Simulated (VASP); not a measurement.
# Nb3In (Cmmm) in VASP: notebook

Runs on Nb3In. Level: r2SCAN. Tasks: single point.

Program: VASP 6.6.1. These are calculated values, not measurements. Logs are shortened: lines on timing, memory, paths and dates and some standing lists are left out, and cuts for length are marked.

## 1. The cell of the first run

Symmetry: Cmmm, No. 65, orthorhombic system. The conventional cell has a = 3.475 Å, b = 4.650 Å, c = 9.453 Å, α = 90.00°, β = 90.00°, γ = 90.00°. Within 3.8 Å of Nb (site symmetry mm2) lie 10 Nb at 2.88 to 3.48 Å and 4 In at 2.98 to 3.36 Å. Nb (site symmetry mmm) has 14 Nb at 2.88 to 3.48 Å within 3.8 Å. Within 3.8 Å of In (site symmetry mmm) lie 6 In at 2.90 to 3.48 Å and 8 Nb at 2.98 to 3.36 Å.

## 2. Single point, r2SCAN

File POSCAR:

```
Nb3In
1.0
    1.7376280000     -2.3251040000      0.0000000000
    1.7376280000      2.3251040000      0.0000000000
    0.0000000000      0.0000000000      9.4528650000
Nb In
3 1
Direct
    0.5000000000      0.5000000000      0.7433160000
    0.0000000000      0.0000000000      0.5000000000
    0.5000000000      0.5000000000      0.2566840000
    0.0000000000      0.0000000000      0.0000000000
```

File INCAR.step1:

```
SYSTEM = Nb3In
PREC = Accurate
ENCUT = 520
ISMEAR = -1
SIGMA = 0.1
LREAL = .False.
LASPH = .True.
NELM = 100
NBANDS = 34
GGA = PE
ALGO = Normal
EDIFF = 1E-4
LWAVE = .True.
LCHARG = .False.
```

File INCAR.step2:

```
SYSTEM = Nb3In
PREC = Accurate
ENCUT = 520
EDIFF = 1E-6
ISMEAR = -1
SIGMA = 0.1
LREAL = .False.
LASPH = .True.
NELM = 100
ALGO = Normal
ISIF = 2
LWAVE = .False.
LCHARG = .False.
METAGGA = R2SCAN
LMIXTAU = .True.
NBANDS = 34
ISTART = 1
```

File KPOINTS:

```
Automatic mesh
0
Gamma
  8 8 3
  0 0 0
```

Potentials or basis: VASP PAW PBE potentials, release 64 (Nb_sv, In_d).

Started as:

```console
cat potpaw_PBE.64/Nb_sv/POTCAR potpaw_PBE.64/In_d/POTCAR > POTCAR
cp INCAR.step1 INCAR
mpirun -np 1 vasp_std > vasp.out
cp INCAR.step2 INCAR
mpirun -np 1 vasp_std > vasp.out
```

OUTCAR:

```text
SYSTEM = Nb3In
   PREC = Accurate
   ENCUT = 520
   EDIFF = 1E-6
   ISMEAR = -1
   LREAL = .False.
   LASPH = .True.
   NELM = 100
   ISIF = 2
   METAGGA = R2SCAN
   ISTART = 1

 ion  position               nearest neighbor table
   1  0.500  0.500  0.743-   2 2.88   2 2.88   4 2.98   4 2.98   4 3.36   4 3.36
   2  0.000  0.000  0.500-   1 2.88   3 2.88   1 2.88   3 2.88
   3  0.500  0.500  0.257-   2 2.88   2 2.88   4 2.98   4 2.98   4 3.36   4 3.36
   4  0.000  0.000  0.000-   1 2.98   3 2.98   1 2.98   3 2.98   1 3.36   3 3.36   1 3.36   3 3.36

  LATTYP: Found a base centered orthorhombic cell.
 ALAT       =     3.4752560000
 B/A-ratio  =     1.3380907766
 C/A-ratio  =     2.7200485374

  Lattice vectors:

 A1 = (   1.7376280000,  -2.3251040000,   0.0000000000)
 A2 = (   1.7376280000,   2.3251040000,   0.0000000000)
 A3 = (   0.0000000000,   0.0000000000,   9.4528650000)

Analysis of symmetry for initial positions (statically):
=====================================================================
 Subroutine PRICEL returns:
 Original cell was already a primitive cell.

 Routine SETGRP: Setting up the symmetry group for a
 base centered orthorhombic supercell.

 Subroutine GETGRP returns: Found  8 space group operations
 (whereof  8 operations were pure point group operations)
 out of a pool of  8 trial point group operations.

The static configuration has the point symmetry D_2h.

Analysis of symmetry for dynamics (positions and initial velocities):
=====================================================================
 Subroutine PRICEL returns:
 Original cell was already a primitive cell.

 Routine SETGRP: Setting up the symmetry group for a
 base centered orthorhombic supercell.

 Subroutine GETGRP returns: Found  8 space group operations
 (whereof  8 operations were pure point group operations)
 out of a pool of  8 trial point group operations.

The dynamic configuration has the point symmetry D_2h.

 Subroutine INISYM returns: Found  8 space group operations
 (whereof  8 operations are pure point group operations),
 and found     1 'primitive' translations

----------------------------------------------------------------------------------------

                                     Primitive cell

  volume of cell :      76.3823

  direct lattice vectors                    reciprocal lattice vectors
     1.737628000 -2.325104000  0.000000000     0.287748586 -0.215044144  0.000000000
     1.737628000  2.325104000  0.000000000     0.287748586  0.215044144  0.000000000
     0.000000000  0.000000000  9.452865000     0.000000000  0.000000000  0.105788034

  length of vectors
     2.902664238  2.902664238  9.452865000     0.359225880  0.359225880  0.105788034

  position of ions in fractional coordinates (direct lattice)
     0.500000000  0.500000000  0.743316000
     0.000000000  0.000000000  0.500000000
     0.500000000  0.500000000  0.256684000
     0.000000000  0.000000000  0.000000000

  ion indices of the primitive-cell ions
   primitive index   ion index
                 1           1
                 2           2
                 3           3
                 4           4

----------------------------------------------------------------------------------------

 KPOINTS: Automatic mesh

Automatic generation of k-mesh.
 Grid dimensions read from file:
 generate k-points for:    8    8    3

 Generating k-lattice:

  Cartesian coordinates                     Fractional coordinates (reciprocal lattice)
     0.035968573 -0.026880518  0.000000000     0.125000000  0.000000000  0.000000000
     0.035968573  0.026880518  0.000000000     0.000000000  0.125000000  0.000000000
     0.000000000  0.000000000  0.035262678     0.000000000  0.000000000  0.333333333

  Length of vectors
     0.044903235  0.044903235  0.035262678

  Shift w.r.t. Gamma in fractional coordinates (k-lattice)
     0.000000000  0.000000000  0.000000000

 Subroutine IBZKPT returns following result:
 ===========================================

 Found     42 irreducible k-points:

 Following reciprocal coordinates:
            Coordinates               Weight
  0.000000  0.000000  0.000000      1.000000
  0.125000  0.000000  0.000000      4.000000
  0.250000  0.000000  0.000000      4.000000
  0.375000  0.000000  0.000000      4.000000
  0.500000  0.000000  0.000000      2.000000
  0.125000  0.125000  0.000000      2.000000
[... 16 lines left out ...]
  0.125000  0.000000  0.333333      8.000000
  0.250000  0.000000  0.333333      8.000000
 [... further k-points ...]
   k-points           NKPTS =     42   k-points in BZ     NKDIM =     42   number of bands    NBANDS=     34
   number of dos      NEDOS =    301   number of ions     NIONS =      4
   total plane-waves  NPLWV =  40320
   dimension x,y,z NGX =    24 NGY =   24 NGZ =   70
   dimension x,y,z NGXF=    48 NGYF=   48 NGZF=  140
   ions per type =               3   1
   NGX,Y,Z   is equivalent  to a cutoff of  13.75, 13.75, 12.31 a.u.
   NGXF,Y,Z  is equivalent  to a cutoff of  27.49, 27.49, 24.62 a.u.
 SYSTEM =  Nb3In
   PREC   = accura    normal or accurate (medium, high low for compatibility)
   ISTART =      1    job   : 0-new  1-cont  2-samecut
   ICHARG =      0    charge: 1-file 2-atom 10-const
   ISPIN  =      1    spin polarized calculation?
   LNONCOLLINEAR =      F non collinear calculations
   LSORBIT =      F    spin-orbit coupling
   LASPH  =      T    aspherical Exc in radial PAW
   ENCUT  =  520.0 eV  38.22 Ry    6.18 a.u.   5.40  5.40 17.58*2*pi/ulx,y,z
   NELM   =    100;   NELMIN=  2; NELMDL=  0     # of ELM steps
   EDIFF  = 0.1E-05   stopping-criterion for ELM
   LREAL  =      F    real-space projection
   EDIFFG = 0.1E-04   stopping-criterion for IOM
   NSW    =      0    number of steps for IOM
   IBRION =     -1    ionic relax: 0-MD 1-quasi-New 2-CG
   NFREE  =      0    steps in history (QN), initial steepest desc. (CG)
   ISIF   =      2    stress and relaxation
   ISYM   =      2    0-nonsym 1-usesym 2-fastsym
   POTIM  = 0.5000    time-step for ionic-motion
   TEBEG  =    0.0;   TEEND  =   0.0 temperature during run
   PSTRESS=    0.0 pullay stress
   NELECT =      52.0000    total number of electrons
   NUPDOWN=      -1.0000    fix difference up-down
   EMIN   =  10.00;   EMAX   =-10.00  energy-range for DOS
   EFERMI =   0.00;   METHOD = LEGACY
   ISMEAR =    -1;   SIGMA  =   0.10  broadening in eV -4-tet -1-fermi 0-gaus
   EFERMI_NEDOS =   21; number of points for ismear=-14 and -15
   IALGO  =     38    algorithm
   IMIX   =      4    mixing-type and parameters
     AMIX     =   0.40;   BMIX     =  1.00
     AMIX_MAG =   1.60;   BMIX_MAG =  1.00
  volume/ion in A,a.u.               =      19.10       128.86
  Fermi-wavevector in a.u.,A,eV,Ry     =   1.440163  2.721514 28.219439  2.074070
  Thomas-Fermi vector in A             =   2.558938
   LORBIT       =      0    0 simple, 1 ext, 2 COOP (PROOUT), +10 PAW based schemes
   METAGGA = R2SCAN    functional components
   LHFCALC =     F    Hartree Fock is set to
   AEXX    =    0.0000 exact exchange contribution
   IVDW    =     0    specifies the selected vdW correction
   LEPSILON=     F    determine dielectric tensor
   LRPA    =     F    only Hartree local field effects (RPA)
 non-spin polarized calculation
  energy-cutoff  :      520.00
  volume of cell :       76.38
 maximum number of plane-waves:      2097
 NGX is ok and might be reduce to    24
   NGX = 11   NGY = 11   NGZ = 35

 number of electron      51.9999998 magnetization

 Free energy of the ion-electron system (eV)
  ---------------------------------------------------
  ext. energy  EPLUGINS =         0.00000000
  ---------------------------------------------------
  free energy    TOTEN  =       -97.16446064 eV

  energy without entropy =      -97.04364394  energy(sigma->0) =      -97.10405229

 E-fermi :  10.7366     XC(G=0): -13.1873

 val. band max:       10.7326640819   @ k =  -0.1250   0.1250   0.0000
 cond. band min:      10.7484742999   @ k =   0.5000   0.2500   0.0000
 fundamental gap:      0.0158102181
 Fermi energy:        10.7366000788

 k-point     1 :       0.0000    0.0000    0.0000
  band No.  band energies     occupation
      1     -45.7377      2.00000
      2     -45.7136      2.00000
      3     -45.3948      2.00000
      4     -21.4892      2.00000
      5     -21.1902      2.00000
      6     -20.7179      2.00000
[... 26 lines left out ...]
     33      13.9656      0.00000
     34      14.3647      0.00000

 k-point     2 :       0.1250    0.0000    0.0000
  band No.  band energies     occupation
      1     -45.7190      2.00000
      2     -45.6981      2.00000
      3     -45.3827      2.00000
      4     -21.4500      2.00000
      5     -21.1985      2.00000
      6     -20.7800      2.00000
[... 26 lines left out ...]
     33      14.0336      0.00000
     34      14.4478      0.00000

 k-point     3 :       0.2500    0.0000    0.0000
  band No.  band energies     occupation
      1     -45.6732      2.00000
      2     -45.6604      2.00000
      3     -45.3537      2.00000
      4     -21.3668      2.00000
      5     -21.2526      2.00000
      6     -21.0511      2.00000
[... 26 lines left out ...]
     33      14.1958      0.00000
     34      14.4912      0.00000

 k-point     4 :       0.3750    0.0000    0.0000
  band No.  band energies     occupation
      1     -45.6265      2.00000
      2     -45.6224      2.00000
      3     -45.3250      2.00000
      4     -21.4592      2.00000
      5     -21.3834      2.00000
      6     -21.3121      2.00000
[... 26 lines left out ...]
     33      14.2844      0.00000
     34      14.8840      0.00000

 k-point     5 :       0.5000    0.0000    0.0000
  band No.  band energies     occupation
      1     -45.6068      2.00000
      2     -45.6066      2.00000
      3     -45.3132      2.00000
      4     -21.5648      2.00000
      5     -21.4483      2.00000
      6     -21.4463      2.00000
[... 621 lines left out ...]
 k-point    22 :       0.0000    0.0000    0.3333
  band No.  band energies     occupation
      1     -45.7376      2.00000
      2     -45.7137      2.00000
      3     -45.3948      2.00000
      4     -21.4920      2.00000
      5     -21.1859      2.00000
      6     -20.7183      2.00000
[... 26 lines left out ...]
     33      13.9782      0.00000
     34      14.4008      0.00000

 k-point    23 :       0.1250    0.0000    0.3333
  band No.  band energies     occupation
      1     -45.7189      2.00000
      2     -45.6982      2.00000
      3     -45.3827      2.00000
      4     -21.4522      2.00000
      5     -21.1948      2.00000
      6     -20.7803      2.00000
[... 26 lines left out ...]
     33      14.0853      0.00000
     34      14.5385      0.00000

 k-point    24 :       0.2500    0.0000    0.3333
  band No.  band energies     occupation
      1     -45.6732      2.00000
      2     -45.6605      2.00000
      3     -45.3537      2.00000
      4     -21.3673      2.00000
      5     -21.2507      2.00000
      6     -21.0531      2.00000
[... 26 lines left out ...]
     33      14.5517      0.00000
     34      14.6362      0.00000

 [... further k-points ...]

------------------------ aborting loop because EDIFF is reached ----------------------------------------

  FORCE on cell =-STRESS in cart. coord.  units (eV):
  Direction    XX          YY          ZZ          XY          YZ          ZX
  --------------------------------------------------------------------------------------
  -------------------------------------------------------------------------------------
  Total       -0.5735422     -0.8362489     -0.9492847      0.0000000      0.0000000      0.0000000
  in kB      -12.0304897    -17.5409668    -19.9119795      0.0000000      0.0000000      0.0000000
  external PRESSURE =     -16.4944787 kB  Pullay stress =       0.0000000 kB

 VOLUME and BASIS-vectors are now :
 -----------------------------------------------------------------------------
  energy-cutoff  :      520.00
  volume of cell :       76.38
      direct lattice vectors                 reciprocal lattice vectors
     1.737628000 -2.325104000  0.000000000     0.287748586 -0.215044144  0.000000000
     1.737628000  2.325104000  0.000000000     0.287748586  0.215044144  0.000000000
     0.000000000  0.000000000  9.452865000     0.000000000  0.000000000  0.105788034

 POSITION                                       TOTAL-FORCE (eV/Angst)
 -----------------------------------------------------------------------------------
      1.73763      0.00000      7.02647         0.000000      0.000000     -0.126461
      0.00000      0.00000      4.72643         0.000000      0.000000      0.000000
      1.73763      0.00000      2.42640        -0.000000      0.000000      0.126461
      0.00000      0.00000      0.00000         0.000000      0.000000      0.000000
 -----------------------------------------------------------------------------------
    total drift:                               -0.000000     -0.000000     -0.000000

  FREE ENERGIE OF THE ION-ELECTRON SYSTEM (eV)
  ---------------------------------------------------
  free  energy   TOTEN  =       -97.1644606408 eV

  energy  without entropy=      -97.0436439415  energy(sigma->0) =      -97.10405229
```

Wall time 6.4 min (1 thread of Intel Xeon Platinum 8488C (Sapphire Rapids), shared host); peak memory 0.26 GiB.

What came out:

| Item | Value |
| --- | --- |
| Free energy | -97.1645 eV |
| Pressure | -1.6 GPa |
| Largest force | 0.126 eV/Å |
| Band gap on the k mesh | zero (bands 26 and 27 overlap by 1.37 eV) |

Forces on the atoms (eV/Å):
```
Nb   0.000  0.000 -0.126
Nb   0.000  0.000  0.000
Nb   0.000  0.000  0.126
In   0.000  0.000  0.000
```

Stress tensor (GPa, compression positive):
```
-1.20  0.00  0.00
 0.00 -1.75  0.00
 0.00  0.00 -1.99
```

Levels at points of the mesh, in eV from the Fermi level:
| k point | band 22 | band 23 | band 24 | band 25 | band 26 | band 27 | band 28 | band 29 | band 30 | band 31 |
| --- | --- | --- | --- | --- | --- | --- | --- | --- | --- | --- |
| (0.00, 0.00, 0.00) | -1.94 | -1.60 | -1.33 | -0.27 | 0.57 | 0.71 | 1.05 | 2.15 | 2.95 | 3.10 |
| (0.50, 0.00, 0.00) | -2.63 | -2.11 | -1.40 | -1.07 | 0.37 | 0.81 | 2.32 | 2.78 | 2.79 | 2.83 |
| (0.50, 0.50, 0.00) | -3.12 | -1.48 | -0.50 | -0.39 | -0.01 | 0.96 | 1.23 | 2.55 | 3.39 | 4.32 |

Caveat: the PAW data sets were made with another functional, which shifts forces and pressure a little; spin-orbit coupling is left out, which moves the levels of the heavy elements.

[end of part 1 of 2]
